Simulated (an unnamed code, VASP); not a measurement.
# Cross-check of SnSb between VASP and the unnamed code

Aim: how closely do two programs agree when they are given the same cell, functional and k mesh? The cell is taken from a series of runs on this material, whose earlier steps may have relaxed, scaled, displaced or heated it; both programs get it as it stands.

Calculated with the unnamed code; plane waves, with VASP 6.6.1 beside it; PBEsol.

## Step 1: Starting point

Symmetry: F-43m, No. 216, cubic system. The conventional cell has a = 6.783 Å, b = 6.783 Å, c = 6.783 Å, α = 90.00°, β = 90.00°, γ = 90.00°. Nearest to Sn lie 4 Sb at 2.94 Å. Nearest to Sb lie 4 Sn at 2.94 Å. Farther neighbours are not listed.

## Step 2: unnamed code: relaxation of cell and atoms, PBEsol, pair 1

The unnamed code runs on its PAW soft_1 files.

The relaxed volume is the usual yardstick between codes: in a stiff, nearly cubic crystal its relative difference is about their pressure difference at one cell divided by the bulk modulus.

File input.yaml:

```yaml
crystal:
  lattice:
    - [0.0, 3.3913720922, 3.3913720922]
    - [3.3913720922, 0.0, 3.3913720922]
    - [3.3913720922, 3.3913720922, 0.0]
  atoms:
    - { symbol: Sn, position: [0.0, 0.0, 0.0] }
    - { symbol: Sb, position: [0.75, 0.75, 0.75] }
kpoints:
  mp_grid: { grid: [12, 12, 12] }
hamiltonian:
  xc: pbesol
  pseudopotentials: { kind: paw, paw: { folder: soft_1 }, xc_functional: pbe }
scf:
  occupations: { method: methfessel_paxton, width: 0.2 }
output:
  forces: true
  stress: true
  eigenvalues: true
relax:
  adjacent_minimum: "off"
  f_tol: 0.001
  max_steps: 60
  cell: { stress_tol: 0.01 }
```

Run with:

```sh
$ dft run input.yaml --threads 4 --pin off --max-ram 10240MiB --backend cpu --events-out ev --progress --plain --runs-dir out
```

Numbers of over 12 decimals in the logs are rounded to 6 here.

Output:

```text
Engine: dft, aarch64-unknown-linux-gnu
Pseudopotentials: kind: paw
Pseudopotential: Sn, paw, valence charge 14, recommended cutoff 420 eV (normal), soft_1/Sn.paw
Pseudopotential: Sb, paw, valence charge 15, recommended cutoff 420 eV (normal), soft_1/Sb.paw
Functional definition: PBEsol
  exchange = pbesol_x
  correlation = pbesol_c
Crystal: 2 atoms, lattice volume = 78.011 Å³
Basis set: ecut = 420 eV, 1471 PW (Γ), exchange–correlation on 72×72×72 points (8 copies of the dense FFT grid, shifted against one another)
Bands: 19, of which v1, the nominal top of the filled ones, is band 15 counted from 1 (14 counted from 0)
Symmetry: 24 space group operations
Space group: F-43m (ITA 216), of the structure as read, at distance tolerance 4.3e-5 Å
k-points: 72 of 1728 (time reversal used)
Non-local potential: Sn, projectors of the file, l = 0: 2, l = 1: 2, l = 2: 2, l = 3: 1
Non-local potential: Sb, projectors of the file, l = 0: 2, l = 1: 2, l = 2: 2, l = 3: 1
PAW form: soft (Blöchl's): semilocal exchange-correlation on the pseudo side does not see the compensation charge
PAW frozen core: Sn, regenerated for the run's functional, and the local potential with it (the file was generated under x = pbe(κ = 0.804, μ = 0.219515), c = pbe(β = 0.066725))
PAW frozen core: Sb, regenerated for the run's functional, and the local potential with it (the file was generated under x = pbe(κ = 0.804, μ = 0.219515), c = pbe(β = 0.066725))
PAW one-centre angular grid: Sn, 590 points (default); XC on 64 Gauss nodes
PAW one-centre angular grid: Sb, 590 points (default); XC on 64 Gauss nodes
Initial density: superposition of atomic densities (chi_scale 0.1, normalization cell, long waves kept (reshape's long-wave potential 0.00 eV rms))
Initial wavefunctions: pseudopotential atomic-orbital guess
Functional: x = pbesol(κ = 0.804, μ = 0.123457), c = pbesol(β = 0.046)
SCF iter   1: F=—  HF=-12357.554469 eV  |F-HF|=—  |Δ(HF+E_count)|=         —  Δρ=1.53e-2  dr2=2.14e-1  ethr=3.10e-3  ⟨swp⟩=5.8  Hψ=7078  notcnv=0
preconditioner: auto → LDOS  [metal: Δε(μ)=0.011 eV  Ē_g=8.280 eV  σ=0.200 eV  W_gap=0.05  n_scr=14 (ndim 8)  ℏωp=12.6 eV  f_vac=0.058  D(μ)=2.21/eV (n_scr^D=14)  β→1.0]
SCF iter   2: F=—  HF=-12357.506500 eV  |F-HF|=—  |Δ(HF+E_count)|=   4.80e-2  S|Δr|=    0.00e0  Δρ=4.07e-3  dr2=1.67e-2  ethr=7.37e-4  ⟨swp⟩=2.3  Hψ=3034  notcnv=0  defer=1
SCF iter   3: F=—  HF=-12357.505686 eV  |F-HF|=—  |Δ(HF+E_count)|=   8.14e-4  S|Δr|=    0.00e0  Δρ=2.12e-3  dr2=2.85e-3  ethr=5.76e-5  ⟨swp⟩=2.0  Hψ=2428  notcnv=0  defer=1
SCF iter   4: F=—  HF=-12357.504620 eV  |F-HF|=—  |Δ(HF+E_count)|=   1.07e-3  S|Δr|=    0.00e0  Δρ=5.54e-4  dr2=5.21e-4  ethr=9.82e-6  ⟨swp⟩=2.0  Hψ=2426  notcnv=0  defer=1
SCF iter   5: F=—  HF=-12357.504610 eV  |F-HF|=—  |Δ(HF+E_count)|=   9.83e-6  S|Δr|=    0.00e0  Δρ=1.55e-4  dr2=3.22e-5  ethr=1.80e-6  ⟨swp⟩=2.7  Hψ=2465  notcnv=0  defer=1
SCF iter   6: F=—  HF=-12357.504615 eV  |F-HF|=—  |Δ(HF+E_count)|=   4.51e-6  S|Δr|=    0.00e0  Δρ=5.60e-5  dr2=2.78e-6  ethr=1.11e-7  ⟨swp⟩=2.0  Hψ=2429  notcnv=0  defer=1
SCF iter   7: F=-12357.504614 eV  HF=-12357.504614 eV  |F-HF|=1.56e-8  |Δ(HF+E_count)|=   1.10e-6  S|Δr|=    0.00e0  Δρ=7.36e-6  dr2=4.80e-8  ethr=3.45e-10  ⟨swp⟩=6.0  Hψ=8495  notcnv=0
SCF 1 converged in 7 iterations: F = -12357.504614 eV  dr2 = 4.80e-8
  greatest PAW one-centre occupation: 0.996 electrons in one spin orbital (limit 2), on the Sb atom at site 1 (counted from 0), in its partial waves of l = 2
relax step   1: F+E_penalty+E_count = -12357.50461374 eV  Δ(F+E_penalty+E_count) = +0.000e0 eV  max|allowed force component| = 4.811e-16 eV/Å  Δτ_max = 0.0000 Å  P = -0.157 GPa  Ω = 78.011 Å³  (7 SCF iters, dr2 threshold 1.00e-7 eV, accepted)
[...]
relax step   2: F+E_penalty+E_count = -12357.50481557 eV  Δ(F+E_penalty+E_count) = -2.018e-4 eV  max|allowed force component| = 3.886e-16 eV/Å  Δτ_max = 0.0000 Å  P = +0.032 GPa  Ω = 77.558 Å³  energy of the carried Pulay correction = +2.396e-5 eV  (4 SCF iters, dr2 threshold 6.14e-8 eV, accepted)
[...]
relax step   3: F+E_penalty+E_count = -12357.50481908 eV  Δ(F+E_penalty+E_count) = -3.509e-6 eV  max|allowed force component| = 4.996e-16 eV/Å  Δτ_max = 0.0000 Å  P = -0.000 GPa  Ω = 77.634 Å³  energy of the carried Pulay correction = +1.991e-5 eV  (4 SCF iters, dr2 threshold 2.55e-9 eV, accepted)
[...]
relax step   4: F+E_penalty+E_count = -12357.50479909 eV  Δ(F+E_penalty+E_count) = +1.999e-5 eV  max|allowed force component| = 5.551e-16 eV/Å  Δτ_max = 0.0000 Å  P = -0.000 GPa  Ω = 77.634 Å³  stress off target by 3.10e-4 GPa  SCF on the basis re-selected at this cell (its energy is not comparable with the rows above)  (6 SCF iters)
basis re-selected at this cell: Δ(F+E_penalty+E_count) = +1.999e-5 eV, ΔP = -0.000 GPa vs the last step (what re-selecting the basis moved, of the pressure what is left beyond the Pulay correction that the steps carried, after the strain that the cell walked since its last selection, with what the two solves' SCF thresholds leave and, on support functions, any second-order correction that the steps lacked; it is no m [...]
SCF converged after 6 iterations
Stability not checked: this state was not tested for a lower state beside it, because cold or Methfessel-Paxton smearing, or corrected tetrahedra, fill the levels in a way that the test cannot read (fill_not_monotonic; see scf.lower_state_search)
Free energy (F): -12357.504799 eV
Harris-Foulkes:  -12357.504799 eV  (|F-HF|=1.82e-12)
Internal energy: -12357.501835 eV  (E = F + TS)
E sigma→0 (E₀):  -12357.504058 eV
Entropy (-TS):   -0.002964 eV (-1.482 meV/atom)
Fermi energy:    6.936993 eV
--- Per-component energies (eV) ---
  E_band       = -355.370079
  E_kinetic    = 330.332046
  E_local      = -3288.996780  (includes V_loc(G=0)·N_el)
  E_nonlocal   = 538.688349
  E_hartree    = 1457.734206
  E_xc         = -221.898290
  E_vxc        = -169.784789  (∫ρ·V_xc dr)
  E_paw        = -8763.646503  (= ΣΔE_a)
  E_vpaw       = -681.077773  (= ΣTr[D̂ρ^β])
  E_aug_tail   = 0.000431  (compensation charges beyond the density's cutoff)
  E_ewald      = -2410.331988
  E_core_change = 0.616695  (= ΣΔE_core)
  E_smearing   = -0.002964  (= −TS)
  E_closure    = -0.000000  (closes the sum)
  Σ components = -12357.504799   (vs F -12357.504799, Δ=0.00e0)
--- Forces (eV/Å), atoms counted from 1 ---
  atom   1  Sn     0.00000000    -0.00000000    -0.00000000
  atom   2  Sb    -0.00000000     0.00000000     0.00000000
  max |Σ_I F_I| component: 7.40e-17 eV/Å
--- Stress (GPa, compression-positive) ---
       -0.000310       0.000000      -0.000000
       -0.000000      -0.000310      -0.000000
       -0.000000       0.000000      -0.000310
  P = ⅓ Tr σ = -0.0003 GPa (-0.003 kbar)
--- Band table (eV; the first three rows and the last of 72) ---
  k-point 0: bands = [... 11 lower, 3.4377, 5.5527, 5.5527, 5.5527, 8.0179, 8.0179, 8.0179, 10.9056]
  k-point 1: bands = [... 11 lower, 3.0531, 5.4635, 5.4635, 5.6862, 8.1447, 8.1447, 8.1490, 11.2136]
  k-point 2: bands = [... 11 lower, 2.2473, 5.2561, 5.2561, 5.7525, 8.4394, 8.4394, 8.6604, 11.8981]
  k-point 71: bands = [... 11 lower, -0.9224, 3.2214, 3.2889, 8.3237, 8.8681, 9.5912, 10.1167, 13.5929]
--- Relaxed structure (3 steps of the walk, 3 accepted, 1 SCFs on fresh bases) ---
  F+E_penalty+E_count = -12357.50479909 eV   max|allowed force component| = 5.551e-16 eV/Å   (the final SCF, on the basis selected at the relaxed cell)
  cell:  # Å, volume = 77.6341 Å³
    - [0, 3.385900, 3.385900]
    - [3.385900, 0, 3.385900]
    - [3.385900, 3.385900, 0]
  atoms:
    - { symbol: Sn, position: [0, 0, 0] }
    - { symbol: Sb, position: [0.750000, 0.750000, 0.750000] }
```

Run time: 14 s. Hardware: 4 threads of Arm Neoverse V1, shared host; peak memory 0.48 GiB.

The column dr2 measures how far the density is from self-consistency, as an energy; F and HF (Harris–Foulkes) agree once it is small.

## Step 3: VASP: relaxation of cell and atoms, PBEsol, pair 1

The same cell, functional, mesh and smearing now go to VASP, with its own data sets.

Lines of VASP's logs that name or quote its potential files are left out.

File INCAR:

```
SYSTEM = SnSb
PREC = Accurate
ENCUT = 500
EDIFF = 1E-07
NELM = 120
ISMEAR = 1
SIGMA = 0.2
LREAL = .FALSE.
ALGO = Normal
GGA = PS
NBANDS = 15
LORBIT = 11
LWAVE = .FALSE.
LCHARG = .FALSE.
ISIF = 3
IBRION = 2
NSW = 80
EDIFFG = -0.005
LASPH = .TRUE.
GGA_COMPAT = .FALSE.
NELMIN = 4
KPAR = 2
```

File POSCAR:

```
SnSb
1.0
    0.0000000000      3.3913720000      3.3913720000
    3.3913720000      0.0000000000      3.3913720000
    3.3913720000      3.3913720000      0.0000000000
Sn Sb
1 1
Direct
    0.0000000000      0.0000000000      0.0000000000
    0.7500000000      0.7500000000      0.7500000000
```

File KPOINTS:

```
Automatic mesh
0
Gamma
12 12 12
0 0 0
```

Potentials, in the order of the species: Sn_d and Sb (PBE family, release 64).

Run with:

```sh
$ mpirun -np 2 vasp_std
```

Output:

```text
[banner, memory and clock lines left out]
running    2 mpi-ranks, on    1 nodes
 distrk:  each k-point on    1 cores,    2 groups
 distr:  one band on    1 cores,    1 groups

 POSCAR found type information on POSCAR SnSb
 POSCAR found :  2 types and       2 ions
|                                                                             |
|               ----> ADVICE to this user running VASP <----                  |
|                                                                             |
|     You enforced a specific xc type in the INCAR file but a different       |
|     [... a line on the potential file left out ...]
|     I HOPE YOU KNOW WHAT YOU ARE DOING!                                     |
|                                                                             |

 LDA part: xc-table for (Slater+PW92), standard interpolation
 POSCAR, INCAR and KPOINTS ok, starting setup
 FFT: planning ... GRIDC
 FFT: planning ... GRID_SOFT
 FFT: planning ... GRID
 WAVECAR not read
 entering main loop
       N       E                     dE             d eps       ncg     rms          rms(c)
DAV:   1     0.111772400873E+03    0.11177E+03   -0.85237E+03  2167   0.126E+03
DAV:   2     0.979770473623E+00   -0.11079E+03   -0.10852E+03  2335   0.325E+02
DAV:   3    -0.813224268491E+01   -0.91120E+01   -0.90063E+01  2776   0.902E+01
DAV:   4    -0.837050465734E+01   -0.23826E+00   -0.23809E+00  2518   0.160E+01
DAV:   5    -0.838080557904E+01   -0.10301E-01   -0.10301E-01  3361   0.305E+00    0.265E+00
DAV:   6    -0.832678282279E+01    0.54023E-01   -0.58937E-02  2743   0.232E+00    0.156E+00
DAV:   7    -0.830810493791E+01    0.18678E-01   -0.39963E-02  2671   0.146E+00    0.338E-01
DAV:   8    -0.830768509017E+01    0.41985E-03   -0.38440E-03  2921   0.566E-01    0.107E-01
DAV:   9    -0.830785448957E+01   -0.16940E-03   -0.35965E-04  2461   0.128E-01    0.304E-02
DAV:  10    -0.830786710459E+01   -0.12615E-04   -0.20865E-05  2904   0.329E-02    0.101E-02
DAV:  11    -0.830787897731E+01   -0.11873E-04   -0.18431E-05  2391   0.318E-02    0.594E-03
DAV:  12    -0.830787886384E+01    0.11347E-06   -0.10034E-06  2853   0.113E-02    0.861E-04
DAV:  13    -0.830787894046E+01   -0.76621E-07   -0.18749E-07  2337   0.385E-03
   1 F= -.83078789E+01 E0= -.83068217E+01  d E =-.830788E+01
 curvature:   0.00 expect dE= 0.000E+00 dE for cont linesearch  0.000E+00
 trial: gam= 0.00000 g(F)=  0.960E-48 g(S)=  0.366E-03 ort = 0.000E+00 (trialstep = 0.100E+01)
 search vector abs. value=  0.366E-03
 bond charge predicted
       N       E                     dE             d eps       ncg     rms          rms(c)
DAV:   1    -0.831237608404E+01   -0.44972E-02   -0.92466E-02  2741   0.475E+00    0.348E-01
DAV:   2    -0.830891540098E+01    0.34607E-02   -0.58933E-03  2671   0.129E+00    0.157E-01
DAV:   3    -0.830807455349E+01    0.84085E-03   -0.24229E-03  2741   0.750E-01    0.232E-02
DAV:   4    -0.830805362914E+01    0.20924E-04   -0.99796E-05  2251   0.110E-01    0.115E-02
DAV:   5    -0.830804626462E+01    0.73645E-05   -0.10064E-05  3261   0.255E-02    0.430E-03
DAV:   6    -0.830804666692E+01   -0.40230E-06   -0.27048E-06  2678   0.268E-02    0.174E-03
DAV:   7    -0.830804636073E+01    0.30619E-06   -0.31207E-07  2104   0.792E-03    0.449E-04
DAV:   8    -0.830804625933E+01    0.10140E-06   -0.22593E-08  1213   0.126E-03    0.119E-04
DAV:   9    -0.830804626589E+01   -0.65597E-08   -0.38414E-09  1164   0.683E-04
   2 F= -.83080463E+01 E0= -.83071120E+01  d E =-.167325E-03
 trial-energy change:   -0.000167  1 .order   -0.000161   -0.000366    0.000043
 step:   0.9027(harm=  0.8951)  dis= 0.00000  next Energy=    -8.308048 (dE=-0.169E-03)
 reached required accuracy - stopping structural energy minimisation
```

From OUTCAR (step 3):

```text
ion  position               nearest neighbor table
   1  0.000  0.000  0.000-   2 2.94   2 2.94   2 2.94   2 2.94
   2  0.750  0.750  0.750-   1 2.94   1 2.94   1 2.94   1 2.94

  LATTYP: Found a face centered cubic cell.
 ALAT       =     6.7827440000

 Subroutine GETGRP returns: Found 24 space group operations
 (whereof 24 operations were pure point group operations)

The static configuration has the point symmetry T_d .

 Found     72 irreducible k-points:

   k-points           NKPTS =     72   k-points in BZ     NKDIM =     72   number of bands    NBANDS=     15

   dimension x,y,z NGX =    36 NGY =   36 NGZ =   36
   dimension x,y,z NGXF=    72 NGYF=   72 NGZF=   72

   ENCUT  =  500.0 eV  36.75 Ry    6.06 a.u.   8.74  8.74  8.74*2*pi/ulx,y,z

   NELECT =      19.0000    total number of electrons

 k-points in reciprocal lattice and weights: Automatic mesh
   0.00000000  0.00000000  0.00000000       0.001
   0.08333333  0.00000000  0.00000000       0.005
   0.16666667  0.00000000  0.00000000       0.005
   0.25000000  0.00000000  0.00000000       0.005
   0.33333333  0.00000000  0.00000000       0.005
   0.41666667  0.00000000  0.00000000       0.005
   0.50000000  0.00000000  0.00000000       0.002
   0.08333333  0.08333333  0.00000000       0.003
   0.16666667  0.08333333  0.00000000       0.014
[...]
-0.33333333  0.50000000  0.16666667       0.007
  -0.25000000  0.50000000  0.25000000       0.003

 average (electrostatic) potential at core
       1-102.4376       2 -87.9812

 E-fermi :   4.7802

 k-point     1 :       0.0000    0.0000    0.0000
  band No.  band energies     occupation
    ...
      6      -6.6110      2.00000
      7       1.2946      2.00000
      8       3.3956      2.00000
      9       3.3956      2.00000
     10       3.3956      2.00000
     11       5.8566     -0.00000
     12       5.8566     -0.00000
     13       5.8566     -0.00000
     14       8.7432     -0.00000
     15      11.4422      0.00000

 k-point     2 :       0.0833    0.0000    0.0000
  band No.  band energies     occupation
    ...
      6      -6.5577      2.00000
      7       0.9067      2.00000
      8       3.3059      2.00000
      9       3.3059      2.00000
     10       3.5307      2.00000
     11       5.9837     -0.00000
     12       5.9837     -0.00000
     13       5.9887     -0.00000
     14       9.0513      0.00000
     15      11.0633      0.00000

 k-point     3 :       0.1667    0.0000    0.0000
  band No.  band energies     occupation
    ...
      6      -6.4014      2.00000
      7       0.0962      2.00000
      8       3.0978      2.00000
      9       3.0978      2.00000
     10       3.5974      2.00000
     11       6.2789     -0.00000
     12       6.2789     -0.00000
     13       6.5027     -0.00000
     14       9.7358      0.00000
     15      10.6865      0.00000

  Total        0.0083301      0.0083301      0.0083301     -0.0000000      0.0000000      0.0000000
  in kB        0.1719655      0.1719655      0.1719655     -0.0000000      0.0000000      0.0000000
  external PRESSURE =       0.1719655 kB  Pullay stress =       0.0000000 kB

  energy-cutoff  :      500.00
  volume of cell :       77.61
      direct lattice vectors                 reciprocal lattice vectors
     0.000000000  3.385556940  3.385556940    -0.147686188  0.147686188  0.147686188
     3.385556940  0.000000000  3.385556940     0.147686188 -0.147686188  0.147686188
     3.385556940  3.385556940  0.000000000     0.147686188  0.147686188 -0.147686188

 POSITION                                       TOTAL-FORCE (eV/Angst)
 -----------------------------------------------------------------------------------
      0.00000      3.38556      3.38556         0.000000      0.000000      0.000000
      5.07834      5.07834      5.07834        -0.000000     -0.000000     -0.000000
 -----------------------------------------------------------------------------------
    total drift:                                0.000000      0.000000      0.000000

  FREE ENERGIE OF THE ION-ELECTRON SYSTEM (eV)
  ---------------------------------------------------
  free  energy   TOTEN  =        -8.3080462659 eV

  energy  without entropy=       -8.3052433535  energy(sigma->0) =       -8.30711196

 reached required accuracy - stopping structural energy minimisation

 total charge
# of ion       s       p       d       tot
------------------------------------------
    1        1.258   0.983   9.973  12.214
    2        1.196   1.211   0.023   2.429
--------------------------------------------------
tot          2.454   2.193   9.996  14.643

[... 3 further parts left out ...]
```

CONTCAR:

```
SnSb
   1.00000000000000
     0.0000000000000000    3.3855569402660799    3.3855569402660799
     3.3855569402660799    0.0000000000000000    3.3855569402660799
     3.3855569402660799    3.3855569402660799    0.0000000000000000
  Sn              Sb
     1     1
Direct
     1.0000000000000000    0.0000000000000000    0.0000000000000000
     0.7500000000000000    0.7500000000000000    0.7500000000000000
```

The run keeps the 24 symmetry operations of its start, so it cannot find a distortion of lower symmetry.

## Step 4: Differences

Known differences besides the potentials themselves: the data sets hold 29 valence electrons in the unnamed code (on its PAW soft_1 files) and 19 in VASP; the cutoff is 420 eV in the unnamed code and 500 eV in VASP; the unnamed code makes its cores anew for this functional, VASP keeps those of its PBE data sets; the unnamed code adds a Pulay correction to the stress that steers its cell, VASP none. Total energies have different zeros and are not compared.

Both answers:

```
                                         quantity  unnamed  VASP  difference
                                      volume (Å³)   77.63  77.61     +0.03 %
edge a after relaxation, in the typed setting (Å)   4.788  4.788     +0.01 %
```

## Step 5: unnamed code: relaxation of cell and atoms, PBEsol, pair 2

The relaxed volume is the usual yardstick between codes: in a stiff, nearly cubic crystal its relative difference is about their pressure difference at one cell divided by the bulk modulus. Its start cell is another than that of the pair before, and may be another structure of the material.

The cell is taken from a series of runs on this material, whose earlier steps may have relaxed, scaled, displaced or heated it; both programs get it as it stands.

input.yaml, the sections that differ from step 2:

```yaml
crystal:
  lattice:
    - [-2.9814218195, 2.9814218195, 1.5579244579]
    - [2.9814218195, -2.9814218195, 1.5579244579]
    - [2.9814218195, 2.9814218195, -1.5579244579]
  atoms:
    - { symbol: Sn, position: [0.0, 0.0, 0.0] }
    - { symbol: Sb, position: [0.75, 0.25, 0.5] }
kpoints:
  mp_grid: { grid: [16, 16, 16] }
# hamiltonian, scf, output, relax: as in step 2
```

Run with:

```sh
$ dft run input.yaml --threads 4 --pin off --max-ram 10240MiB --backend cpu --events-out ev --progress --plain --runs-dir out
```

Output:

```text
[...]
Crystal: 2 atoms, lattice volume = 55.393 Å³
Basis set: ecut = 420 eV, 1105 PW (Γ), exchange–correlation on 64×64×64 points (8 copies of the dense FFT grid, shifted against one another)
Bands: 19, of which v1, the nominal top of the filled ones, is band 15 counted from 1 (14 counted from 0)
Symmetry: 8 space group operations
[...]
k-points: 349 of 4096 (time reversal used)
[...]
k-point 348: bands = [... 11 lower, 2.9635, 5.4351, 5.4351, 14.6796, 15.8935, 18.2085, 18.2085, 22.6483]
--- Relaxed structure (5 steps of the walk, 5 accepted, 1 SCFs on fresh bases) ---
[...]
cell:  # Å, volume = 55.4032 Å³
    - [-2.970567, 2.970567, 1.569625]
    - [2.970567, -2.970567, 1.569625]
    - [2.970567, 2.970567, -1.569625]
  atoms:
    - { symbol: Sn, position: [0, 0, 0] }
    - { symbol: Sb, position: [0.750000, 0.250000, 0.500000] }
[key lines of the parts left out:]
SCF converged after 6 iterations
Free energy (F): -12357.983944 eV
Fermi energy:    10.770165 eV
P = ⅓ Tr σ = -0.0001 GPa (-0.001 kbar)
```

Elapsed: 56 s, on 4 threads of Arm Neoverse V1, shared host; peak memory 0.69 GiB.

[end of part 1 of 2]

[Lines on the potential files, build, host, timing and source positions are cut from VASP's logs without a mark.]

[Logs are printed without paths, hosts, clocks, repeated set-up lines and the standing remarks that a program may print on its own settings, such as how far it seeks lower states.]

[Hosts, paths, dates, database ids (printed as entryN), source tags and the programs' standing remarks are cut or masked in the printed files.]

[VASP runs that did not converge can be left out without a line of their own.]
